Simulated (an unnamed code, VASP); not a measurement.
# K2Te in two plane-wave programs, part 2 of 2

Wanted: the spread between two codes on one cell, functional and k mesh.  The cell comes out of the VASP series on this material, whose earlier steps may have relaxed, scaled or displaced it; both programs get it as it stands.

VASP 6.6.1 and the unnamed code.

So far. Step 2 (VASP: single point, LDA): The run ends at a pressure of -1.13 GPa. Step 3 (unnamed code: single point, LDA): The run ends at a pressure of -1.17 GPa.

### 7. VASP: band structure, LDA, spin-orbit coupling

Level of this step: LDA, spin-orbit coupling; plane waves and PAW (K_sv, Te) (VASP).

The same cell, functional (in two slightly different forms), mesh and smearing now go to VASP, with its own data sets and cutoff.

The input, INCAR:

```
SYSTEM = K2Te
PREC = Accurate
ENCUT = 400
EDIFF = 1E-06
NELM = 100
ISMEAR = 0
SIGMA = 0.02
LREAL = .FALSE.
ALGO = Normal
GGA = CA
LNONCOLLINEAR = .TRUE.
MAGMOM = 0 0 0 0 0 0 0 0 0
NBANDS = 36
GGA_COMPAT = .FALSE.
LASPH = .TRUE.
LSORBIT = .TRUE.
LORBIT = 11
LWAVE = .FALSE.
LCHARG = .FALSE.
KPAR = 4
ISIF = 2
```

The input, POSCAR:

```
K2Te
1.0
    0.0000000000      4.0760000000      4.0760000000
    4.0760000000      0.0000000000      4.0760000000
    4.0760000000      4.0760000000      0.0000000000
K Te
2 1
Direct
    0.2500000000      0.2500000000      0.2500000000
    0.7500000000      0.7500000000      0.7500000000
    0.0000000000      0.0000000000      0.0000000000
```

The input, KPOINTS:

```
Automatic mesh
0
Gamma
6 6 6
0 0 0
```

The input, KPOINTS_OPT:

```
Line mode
16
Line-mode
Reciprocal
  0.00000000   0.00000000   0.00000000 GAMMA
  0.50000000   0.00000000   0.50000000 X

  0.50000000   0.00000000   0.50000000 X
  0.50000000   0.25000000   0.75000000 W

  0.50000000   0.25000000   0.75000000 W
  0.37500000   0.37500000   0.75000000 K

  0.37500000   0.37500000   0.75000000 K
  0.00000000   0.00000000   0.00000000 GAMMA

  0.00000000   0.00000000   0.00000000 GAMMA
  0.50000000   0.50000000   0.50000000 L

  0.50000000   0.50000000   0.50000000 L
  0.62500000   0.25000000   0.62500000 U

  0.62500000   0.25000000   0.62500000 U
  0.50000000   0.25000000   0.75000000 W

  0.50000000   0.25000000   0.75000000 W
  0.50000000   0.50000000   0.50000000 L

  0.50000000   0.50000000   0.50000000 L
  0.37500000   0.37500000   0.75000000 K

  0.62500000   0.25000000   0.62500000 U
  0.50000000   0.00000000   0.50000000 X
```

Potentials, in the order of the species: K_sv and Te (LDA family, release 64).

Started as:

```sh
mpirun -np 4 vasp_ncl
```

Numbers of over 12 decimals in the logs are rounded to 6 here.

The log of the run:

```text
[... set-up lines as in an earlier step ...]
 entering main loop
       N       E                     dE             d eps       ncg     rms          rms(c)
DAV:   1     0.144716894515E+03    0.14472E+03   -0.86754E+03  1176   0.903E+02
DAV:   2     0.311317823658E+01   -0.14160E+03   -0.13496E+03  1312   0.295E+02
DAV:   3    -0.933487215172E+01   -0.12448E+02   -0.12392E+02  1764   0.697E+01
DAV:   4    -0.997641275419E+01   -0.64154E+00   -0.63848E+00  1828   0.152E+01
[...]
DAV:  13    -0.932393217272E+01   -0.11235E-04   -0.79353E-06  1456   0.139E-02    0.949E-03
DAV:  14    -0.932393627170E+01   -0.40990E-05   -0.34084E-06  1088   0.907E-03    0.455E-03
DAV:  15    -0.932393645923E+01   -0.18753E-06   -0.43478E-07  1068   0.376E-03
   1 F= -.93239365E+01 E0= -.93239365E+01  d E =-.449448E-19  mag=     0.0000    -0.0000    -0.0000
 Start KPOINTS_OPT (optional k-point list driver)
k-point batch [1-16\160]
       N       E                     dE             ncg
DAV:   1    -0.236539347245E+04   -0.58844E+04     1184
DAV:   2    -0.458313694164E+04   -0.22177E+04     1352
DAV:   3    -0.477471413517E+04   -0.19158E+03     1772
DAV:   4    -0.478544258889E+04   -0.10728E+02     1816
DAV:   5    -0.478589670125E+04   -0.45411E+00     1776
DAV:   6    -0.478590209373E+04   -0.53925E-02     1760
DAV:   7    -0.478590227644E+04   -0.18272E-03     1708
DAV:   8    -0.478590228293E+04   -0.64860E-05     1568
DAV:   9    -0.478590228314E+04   -0.20723E-06     1108
[...]
k-point batch [145-160\160]
       N       E                     dE             ncg
DAV:   1    -0.241407174460E+04   -0.10743E+05     1176
DAV:   2    -0.459354909180E+04   -0.21795E+04     1336
DAV:   3    -0.478225187844E+04   -0.18870E+03     1784
DAV:   4    -0.479380093970E+04   -0.11549E+02     1824
DAV:   5    -0.479418916779E+04   -0.38823E+00     1656
DAV:   6    -0.479419577875E+04   -0.66110E-02     1736
DAV:   7    -0.479419602035E+04   -0.24161E-03     1752
DAV:   8    -0.479419602514E+04   -0.47860E-05     1444
DAV:   9    -0.479419602538E+04   -0.24521E-06     1144
```

From OUTCAR (step 7):

```text
  Total       -0.9429975     -0.9429975     -0.9429975      0.0000000      0.0000000     -0.0000000
  in kB      -11.1554893    -11.1554893    -11.1554893      0.0000000      0.0000000     -0.0000000
  external PRESSURE =     -11.1554893 kB  Pullay stress =       0.0000000 kB

 POSITION                                       TOTAL-FORCE (eV/Angst)
 -----------------------------------------------------------------------------------
      2.03800      2.03800      2.03800         0.000000     -0.000000     -0.000000
      6.11400      6.11400      6.11400        -0.000000      0.000000      0.000000
      0.00000      0.00000      0.00000         0.000000     -0.000000     -0.000000
 -----------------------------------------------------------------------------------
    total drift:                                0.000000      0.000000      0.000000

  FREE ENERGIE OF THE ION-ELECTRON SYSTEM (eV)
  ---------------------------------------------------
  free  energy   TOTEN  =        -9.3239364592 eV

  energy  without entropy=       -9.3239364592  energy(sigma->0) =       -9.32393646

 magnetization (x)
# of ion       s       p       d       tot
------------------------------------------
    1       -0.000   0.000   0.000  -0.000
    2       -0.000   0.000   0.000  -0.000
    3        0.000   0.000  -0.000  -0.000
--------------------------------------------------
tot         -0.000   0.000   0.000  -0.000

 magnetization (y)
# of ion       s       p       d       tot
------------------------------------------
    1        0.000   0.000  -0.000   0.000
    2        0.000   0.000  -0.000   0.000
    3       -0.000  -0.000   0.000  -0.000
--------------------------------------------------
tot         -0.000   0.000  -0.000   0.000

 magnetization (z)
# of ion       s       p       d       tot
------------------------------------------
    1       -0.000   0.000   0.000   0.000
    2       -0.000   0.000   0.000   0.000
    3        0.000  -0.000  -0.000  -0.000
--------------------------------------------------
tot         -0.000   0.000   0.000   0.000

[... 1 part as in an earlier step ...]

[... 2 further parts left out ...]
[key lines of the parts left out:]
E-fermi :  -0.0727
```

The run ends at a pressure of -1.12 GPa.

### 8. Differences

What differs besides the data sets and the points named for the pairs above, as far as they apply: spin-orbit coupling enters by fully relativistic files in the unnamed code and inside the spheres in VASP; the data sets hold 34 valence electrons in the unnamed code (fully relativistic PAW (standard-fr) files) and 24 in VASP. Total energies have different zeros and are not compared.

Compared:

```
                     quantity  unnamed  VASP  difference
               pressure (GPa)   -1.16  -1.12       -0.04
gap over the path points (eV)   1.750  1.765      -0.015
```

Levels at points of the path, from each program's valence-band top (eV; 8 filled, then empty):

```
k (reciprocal lattice)                                                                        unnamed                                                                           VASP
     0.000 0.000 0.000  -8.83 -8.83 -0.73 -0.73 -0.07 -0.07 -0.07 -0.07 1.75 1.75 4.64 4.64 4.64 4.64  -8.79 -8.79 -0.71 -0.71 -0.07 -0.07 -0.07 -0.07 1.76 1.76 4.63 4.63 4.63 4.63
     0.167 0.000 0.167  -8.79 -8.79 -0.84 -0.84 -0.26 -0.26 -0.06 -0.06 2.47 2.47 4.33 4.33 4.82 4.82  -8.74 -8.74 -0.82 -0.82 -0.26 -0.26 -0.06 -0.06 2.49 2.49 4.33 4.33 4.81 4.81
     0.333 0.000 0.333  -8.70 -8.70 -1.07 -1.07 -0.36 -0.36 -0.04 -0.04 3.05 3.05 4.33 4.33 4.55 4.55  -8.66 -8.66 -1.05 -1.05 -0.35 -0.35 -0.04 -0.04 3.06 3.06 4.33 4.33 4.56 4.56
     0.500 0.000 0.500  -8.66 -8.66 -1.16 -1.16 -0.37 -0.37 -0.03 -0.03 2.77 2.77 3.92 3.92 5.63 5.63  -8.62 -8.62 -1.14 -1.14 -0.36 -0.36 -0.03 -0.03 2.77 2.77 3.92 3.92 5.63 5.63
     0.500 0.083 0.583  -8.66 -8.66 -1.12 -1.12 -0.39 -0.39 -0.07 -0.07 2.84 2.84 4.02 4.02 5.56 5.56  -8.62 -8.62 -1.11 -1.11 -0.38 -0.38 -0.07 -0.07 2.84 2.84 4.02 4.02 5.56 5.56
     0.500 0.183 0.683  -8.66 -8.66 -1.02 -1.02 -0.47 -0.47 -0.15 -0.15 3.02 3.02 4.36 4.36 5.05 5.05  -8.62 -8.62 -1.00 -1.00 -0.46 -0.46 -0.15 -0.15 3.02 3.02 4.36 4.36 5.05 5.05
     0.500 0.250 0.750  -8.66 -8.66 -0.99 -0.99 -0.50 -0.50 -0.17 -0.17 3.08 3.08 4.64 4.64 4.72 4.72  -8.62 -8.62 -0.97 -0.97 -0.50 -0.50 -0.17 -0.17 3.08 3.08 4.64 4.64 4.72 4.72
     0.450 0.300 0.750  -8.66 -8.66 -1.00 -1.00 -0.48 -0.48 -0.15 -0.15 3.07 3.07 4.41 4.41 4.97 4.97  -8.62 -8.62 -0.98 -0.98 -0.48 -0.48 -0.15 -0.15 3.07 3.07 4.41 4.41 4.97 4.97
     0.408 0.342 0.750  -8.66 -8.66 -1.02 -1.02 -0.47 -0.47 -0.13 -0.13 3.06 3.06 4.26 4.26 5.24 5.24  -8.62 -8.62 -1.01 -1.01 -0.47 -0.47 -0.12 -0.12 3.07 3.07 4.26 4.26 5.24 5.24
     0.350 0.350 0.700  -8.66 -8.66 -1.00 -1.00 -0.49 -0.49 -0.12 -0.12 3.17 3.17 4.27 4.27 5.24 5.24  -8.62 -8.62 -0.98 -0.98 -0.49 -0.49 -0.12 -0.12 3.18 3.18 4.27 4.27 5.24 5.24
```

Among the levels compared (up to four filled and three empty ones at each point), filled levels agree within 44 meV and empty ones within 15 meV. The unnamed code's pressure holds a Pulay correction of 0.01 GPa; VASP's holds none.

### 9. What moves the difference

An all-electron run, which needs no data sets, serves as referee.

```
                              run  difference in gap over the path points (eV)
                         as above                                       -0.015
The unnamed code's all-electron LAPW method                                       -0.015
```

The further unnamed-code run took 93 s on 2 threads of Arm Neoverse N1, shared host.

### 10. The unnamed code: band structure, LDA

Levels along a path test the potential and the projectors away from the mesh points.

The cell comes out of the VASP series on this material, whose earlier steps may have relaxed, scaled or displaced it; both programs get it as it stands.

The input, input.yaml:

```yaml
crystal:
  lattice:
    - [0.0, 4.076, 4.076]
    - [4.076, 0.0, 4.076]
    - [4.076, 4.076, 0.0]
  atoms:
    - { symbol: K, position: [0.25, 0.25, 0.25] }
    - { symbol: K, position: [0.75, 0.75, 0.75] }
    - { symbol: Te, position: [0.0, 0.0, 0.0] }
hamiltonian:
  xc: lda
  pseudopotentials: { kind: paw }
kpoints:
  mp_grid: { grid: [6, 6, 6] }
  band_path:
    path:
      - [0.0, 0.0, 0.0]
      - [0.16667, 0.0, 0.16667]
      - [0.33333, 0.0, 0.33333]
      - [0.5, 0.0, 0.5]
      - [0.5, 0.08333, 0.58333]
      - [0.5, 0.18333, 0.68333]
      - [0.5, 0.25, 0.75]
      - [0.45, 0.3, 0.75]
      - [0.40833, 0.34167, 0.75]
      - [0.35, 0.35, 0.7]
      - [0.275, 0.275, 0.55]
      - [0.225, 0.225, 0.45]
      - [0.075, 0.075, 0.15]
      - [0.03333, 0.03333, 0.03333]
      - [0.23333, 0.23333, 0.23333]
      - [0.4, 0.4, 0.4]
      - [0.51667, 0.46667, 0.51667]
      - [0.55833, 0.38333, 0.55833]
      - [0.60833, 0.28333, 0.60833]
      - [0.60833, 0.25, 0.64167]
      - [0.55833, 0.25, 0.69167]
      - [0.51667, 0.25, 0.73333]
      - [0.5, 0.3, 0.7]
      - [0.5, 0.38333, 0.61667]
      - [0.5, 0.48333, 0.51667]
      - [0.475, 0.475, 0.55]
      - [0.425, 0.425, 0.65]
      - [0.38333, 0.38333, 0.73333]
      - [0.59167, 0.18333, 0.59167]
      - [0.55, 0.1, 0.55]
      - [0.5, 0.0, 0.5]
    npoints: 1
scf:
  occupations: { method: gaussian, width: 0.02 }
  n_extra_bands: 7
output:
  forces: true
  stress: true
  eigenvalues: true
```

Started as:

```sh
dft run input.yaml --threads 2 --pin off --max-ram 4608MiB --backend cpu --events-out ev --progress --plain --runs-dir out
```

The log of the run:

```text
[...]
Crystal: 3 atoms, lattice volume = 135.436 Å³
Basis set: ecut = 420 eV, 2685 PW (Γ)
Bands: 24, of which v1, the nominal top of the filled ones, is band 17 counted from 1 (16 counted from 0)
Symmetry: 48 space group operations
[...]
k-points: 16 of 216
[...]
k-point 0: bands = [... 13 lower, -6.3441, 2.2345, 2.2345, 2.2345, 4.2556, 7.1467, 7.1467, 8.6830, ... 3 higher]
  k-point 1: bands = [... 13 lower, -6.3105, 1.9720, 2.2494, 2.2494, 4.8035, 7.1254, 7.1254, 8.2832, ... 3 higher]
  k-point 2: bands = [... 13 lower, -6.2439, 1.6512, 2.2787, 2.2787, 5.6804, 7.1342, 7.1342, 7.3300, ... 3 higher]
  k-point 15: bands = [... 13 lower, -6.1720, 1.6482, 2.0428, 2.2480, 5.4967, 6.7976, 7.6503, 7.9836, ... 3 higher]
[key lines of the parts left out:]
SCF converged after 6 iterations
Free energy (F): -9822.786669 eV
Fermi energy:    3.274489 eV
P = ⅓ Tr σ = -1.1736 GPa (-11.736 kbar)
```

Elapsed: 4.7 s, on 2 threads of Arm Neoverse N1, shared host; peak memory 0.35 GiB; 8.8 s of CPU time.

### 11. VASP: band structure, LDA

The same cell, functional (in two slightly different forms), mesh and smearing now go to VASP, with its own data sets and cutoff.

The input, INCAR:

```
SYSTEM = K2Te
PREC = Accurate
ENCUT = 400
EDIFF = 1E-06
NELM = 100
ISMEAR = 0
SIGMA = 0.02
LREAL = .FALSE.
ALGO = Normal
GGA = CA
NBANDS = 25
LORBIT = 11
LWAVE = .FALSE.
LCHARG = .FALSE.
KPAR = 4
ISIF = 2
```

POSCAR is that of step 7.

KPOINTS is that of step 7.

KPOINTS_OPT is that of step 7.

Started as:

```sh
mpirun -np 4 vasp_std
```

The log of the run:

```text
[... set-up lines as in an earlier step ...]
 entering main loop
       N       E                     dE             d eps       ncg     rms          rms(c)
DAV:   1     0.131100953437E+03    0.13110E+03   -0.87184E+03   800   0.645E+02
DAV:   2     0.192106744883E+00   -0.13091E+03   -0.12696E+03   950   0.226E+02
DAV:   3    -0.960318049402E+01   -0.97953E+01   -0.97466E+01  1552   0.429E+01
DAV:   4    -0.987998461913E+01   -0.27680E+00   -0.27662E+00  1144   0.692E+00
[...]
DAV:  13    -0.921716372426E+01   -0.36774E-05   -0.22678E-05   927   0.122E-02    0.864E-03
DAV:  14    -0.921716195877E+01    0.17655E-05   -0.10526E-05   886   0.858E-03    0.744E-03
DAV:  15    -0.921716197370E+01   -0.14925E-07   -0.86165E-07   768   0.328E-03
   1 F= -.92171620E+01 E0= -.92171620E+01  d E =-.342497E-42
 Start KPOINTS_OPT (optional k-point list driver)
k-point batch [1-16\160]
       N       E                     dE             ncg
DAV:   1    -0.262964506201E+04   -0.71954E+04      808
DAV:   2    -0.462771157898E+04   -0.19981E+04      950
DAV:   3    -0.477987375536E+04   -0.15216E+03     1576
DAV:   4    -0.478419635893E+04   -0.43226E+01     1120
DAV:   5    -0.478445539353E+04   -0.25903E+00     1359
DAV:   6    -0.478445763993E+04   -0.22464E-02     1104
DAV:   7    -0.478445770903E+04   -0.69096E-04     1359
DAV:   8    -0.478445771100E+04   -0.19723E-05     1088
DAV:   9    -0.478445771106E+04   -0.64245E-07      920
[...]
k-point batch [145-160\160]
       N       E                     dE             ncg
DAV:   1    -0.264204690940E+04   -0.11234E+05      800
DAV:   2    -0.463422400136E+04   -0.19922E+04      946
DAV:   3    -0.478854432599E+04   -0.15432E+03     1567
DAV:   4    -0.479259447465E+04   -0.40501E+01     1144
DAV:   5    -0.479275377256E+04   -0.15930E+00     1328
DAV:   6    -0.479275607178E+04   -0.22992E-02     1168
DAV:   7    -0.479275612214E+04   -0.50357E-04     1328
DAV:   8    -0.479275612300E+04   -0.85347E-06     1104
```

OUTCAR, selected parts (step 11):

```text
  Total       -0.9602749     -0.9602749     -0.9602749     -0.0000000     -0.0000000     -0.0000000
  in kB      -11.3598774    -11.3598774    -11.3598774     -0.0000000     -0.0000000     -0.0000000
  external PRESSURE =     -11.3598774 kB  Pullay stress =       0.0000000 kB

 POSITION                                       TOTAL-FORCE (eV/Angst)
 -----------------------------------------------------------------------------------
      2.03800      2.03800      2.03800        -0.000000      0.000000      0.000000
      6.11400      6.11400      6.11400         0.000000     -0.000000     -0.000000
      0.00000      0.00000      0.00000        -0.000000     -0.000000      0.000000
 -----------------------------------------------------------------------------------
    total drift:                                0.000000     -0.000000      0.000000

  FREE ENERGIE OF THE ION-ELECTRON SYSTEM (eV)
  ---------------------------------------------------
  free  energy   TOTEN  =        -9.2171619737 eV

  energy  without entropy=       -9.2171619737  energy(sigma->0) =       -9.21716197

[... 1 part as in an earlier step ...]

[... 2 further parts left out ...]
[key lines of the parts left out:]
E-fermi :  -0.2087
```

The run ends at a pressure of -1.14 GPa.

### 12. Comparison

Both answers:

```
                     quantity  unnamed  VASP  difference
               pressure (GPa)   -1.17  -1.14       -0.04
gap over the path points (eV)   1.962  1.973      -0.011
```

Levels at points of the path, from each program's valence-band top (eV; 4 filled, then empty):

```
k (reciprocal lattice)                                 unnamed                                    VASP
     0.000 0.000 0.000  -8.64 -0.06 -0.06 -0.06 1.96 4.85 4.85  -8.59 -0.06 -0.06 -0.06 1.97 4.84 4.84
     0.167 0.000 0.167  -8.59 -0.37 -0.05 -0.05 2.68 4.55 5.03  -8.54 -0.37 -0.05 -0.05 2.69 4.54 5.02
     0.333 0.000 0.333  -8.51 -0.72 -0.03 -0.03 3.27 4.54 4.76  -8.46 -0.72 -0.03 -0.03 3.26 4.53 4.77
     0.500 0.000 0.500  -8.46 -0.82 -0.02 -0.02 2.98 4.13 5.85  -8.41 -0.82 -0.02 -0.02 2.98 4.13 5.84
     0.500 0.083 0.583  -8.46 -0.78 -0.09 -0.03 3.05 4.23 5.78  -8.41 -0.78 -0.09 -0.03 3.05 4.22 5.77
     0.500 0.183 0.683  -8.46 -0.61 -0.29 -0.05 3.23 4.58 5.26  -8.41 -0.61 -0.29 -0.05 3.23 4.57 5.26
     0.500 0.250 0.750  -8.46 -0.46 -0.46 -0.05 3.29 4.90 4.90  -8.41 -0.46 -0.46 -0.05 3.29 4.89 4.89
     0.450 0.300 0.750  -8.47 -0.56 -0.35 -0.04 3.29 4.63 5.19  -8.42 -0.56 -0.35 -0.04 3.28 4.62 5.18
     0.408 0.342 0.750  -8.47 -0.61 -0.30 -0.02 3.28 4.48 5.45  -8.42 -0.62 -0.30 -0.02 3.28 4.47 5.45
     0.350 0.350 0.700  -8.47 -0.55 -0.37 -0.01 3.39 4.49 5.47  -8.42 -0.56 -0.37 -0.01 3.39 4.48 5.47
```

Among the levels compared (up to four filled and three empty ones at each point), filled levels agree within 50 meV and empty ones within 14 meV. The unnamed code's pressure holds a Pulay correction of 0.01 GPa; VASP's holds none.

### 13. Looking for the cause

An all-electron run, which needs no data sets, serves as referee.

```
                              run  difference in gap over the path points (eV)
                         as above                                       -0.011
The unnamed code's all-electron LAPW method                                       -0.010
```

The further unnamed-code run took 11 s on 2 threads of Arm Neoverse N1, shared host.

### 14. Outcome

- difference in gap on the k mesh (single point, LDA): -0.011 eV
- difference in gap over the path points (band structure, LDA, spin-orbit coupling): -0.015 eV
- difference in gap over the path points (band structure, LDA): -0.011 eV

In words: The difference in gap over the path points is -0.015 eV (band structure, LDA, spin-orbit coupling), within the 0.08 eV picked in this series as the mark of a large difference. For single point, LDA: no further run halves the difference in gap on the k mesh; only the unnamed code's side was varied. The all-electron run, which needs no data set, lies 0.011 eV from VASP and 6.0e-5 eV from the unnamed code's PAW result, so it sides with the unnamed code. For band structure, LDA, spin-orbit coupling: no further run halves the difference in gap over the path points; only the unnamed code's side was varied. The all-electron run, which needs no data set, lies 0.015 eV from VASP and 1.0e-4 eV from the unnamed code's PAW result, so it sides with the unnamed code. For band structure, LDA: no further run halves the difference in gap over the path points; only the unnamed code's side was varied. 2 further runs on this material are not shown. How closely two codes agree says nothing of how well the functional describes the real material.

[Lines on the potential files, build, host, timing and source positions are cut from VASP's logs without a mark.]

[Logs are printed without paths, hosts, clocks, repeated set-up lines and the standing remarks that a program may print on its own settings, such as how far it seeks lower states.]

[Hosts, paths, dates, database ids (printed as entryN), source tags and the programs' standing remarks are cut or masked in the printed files.]
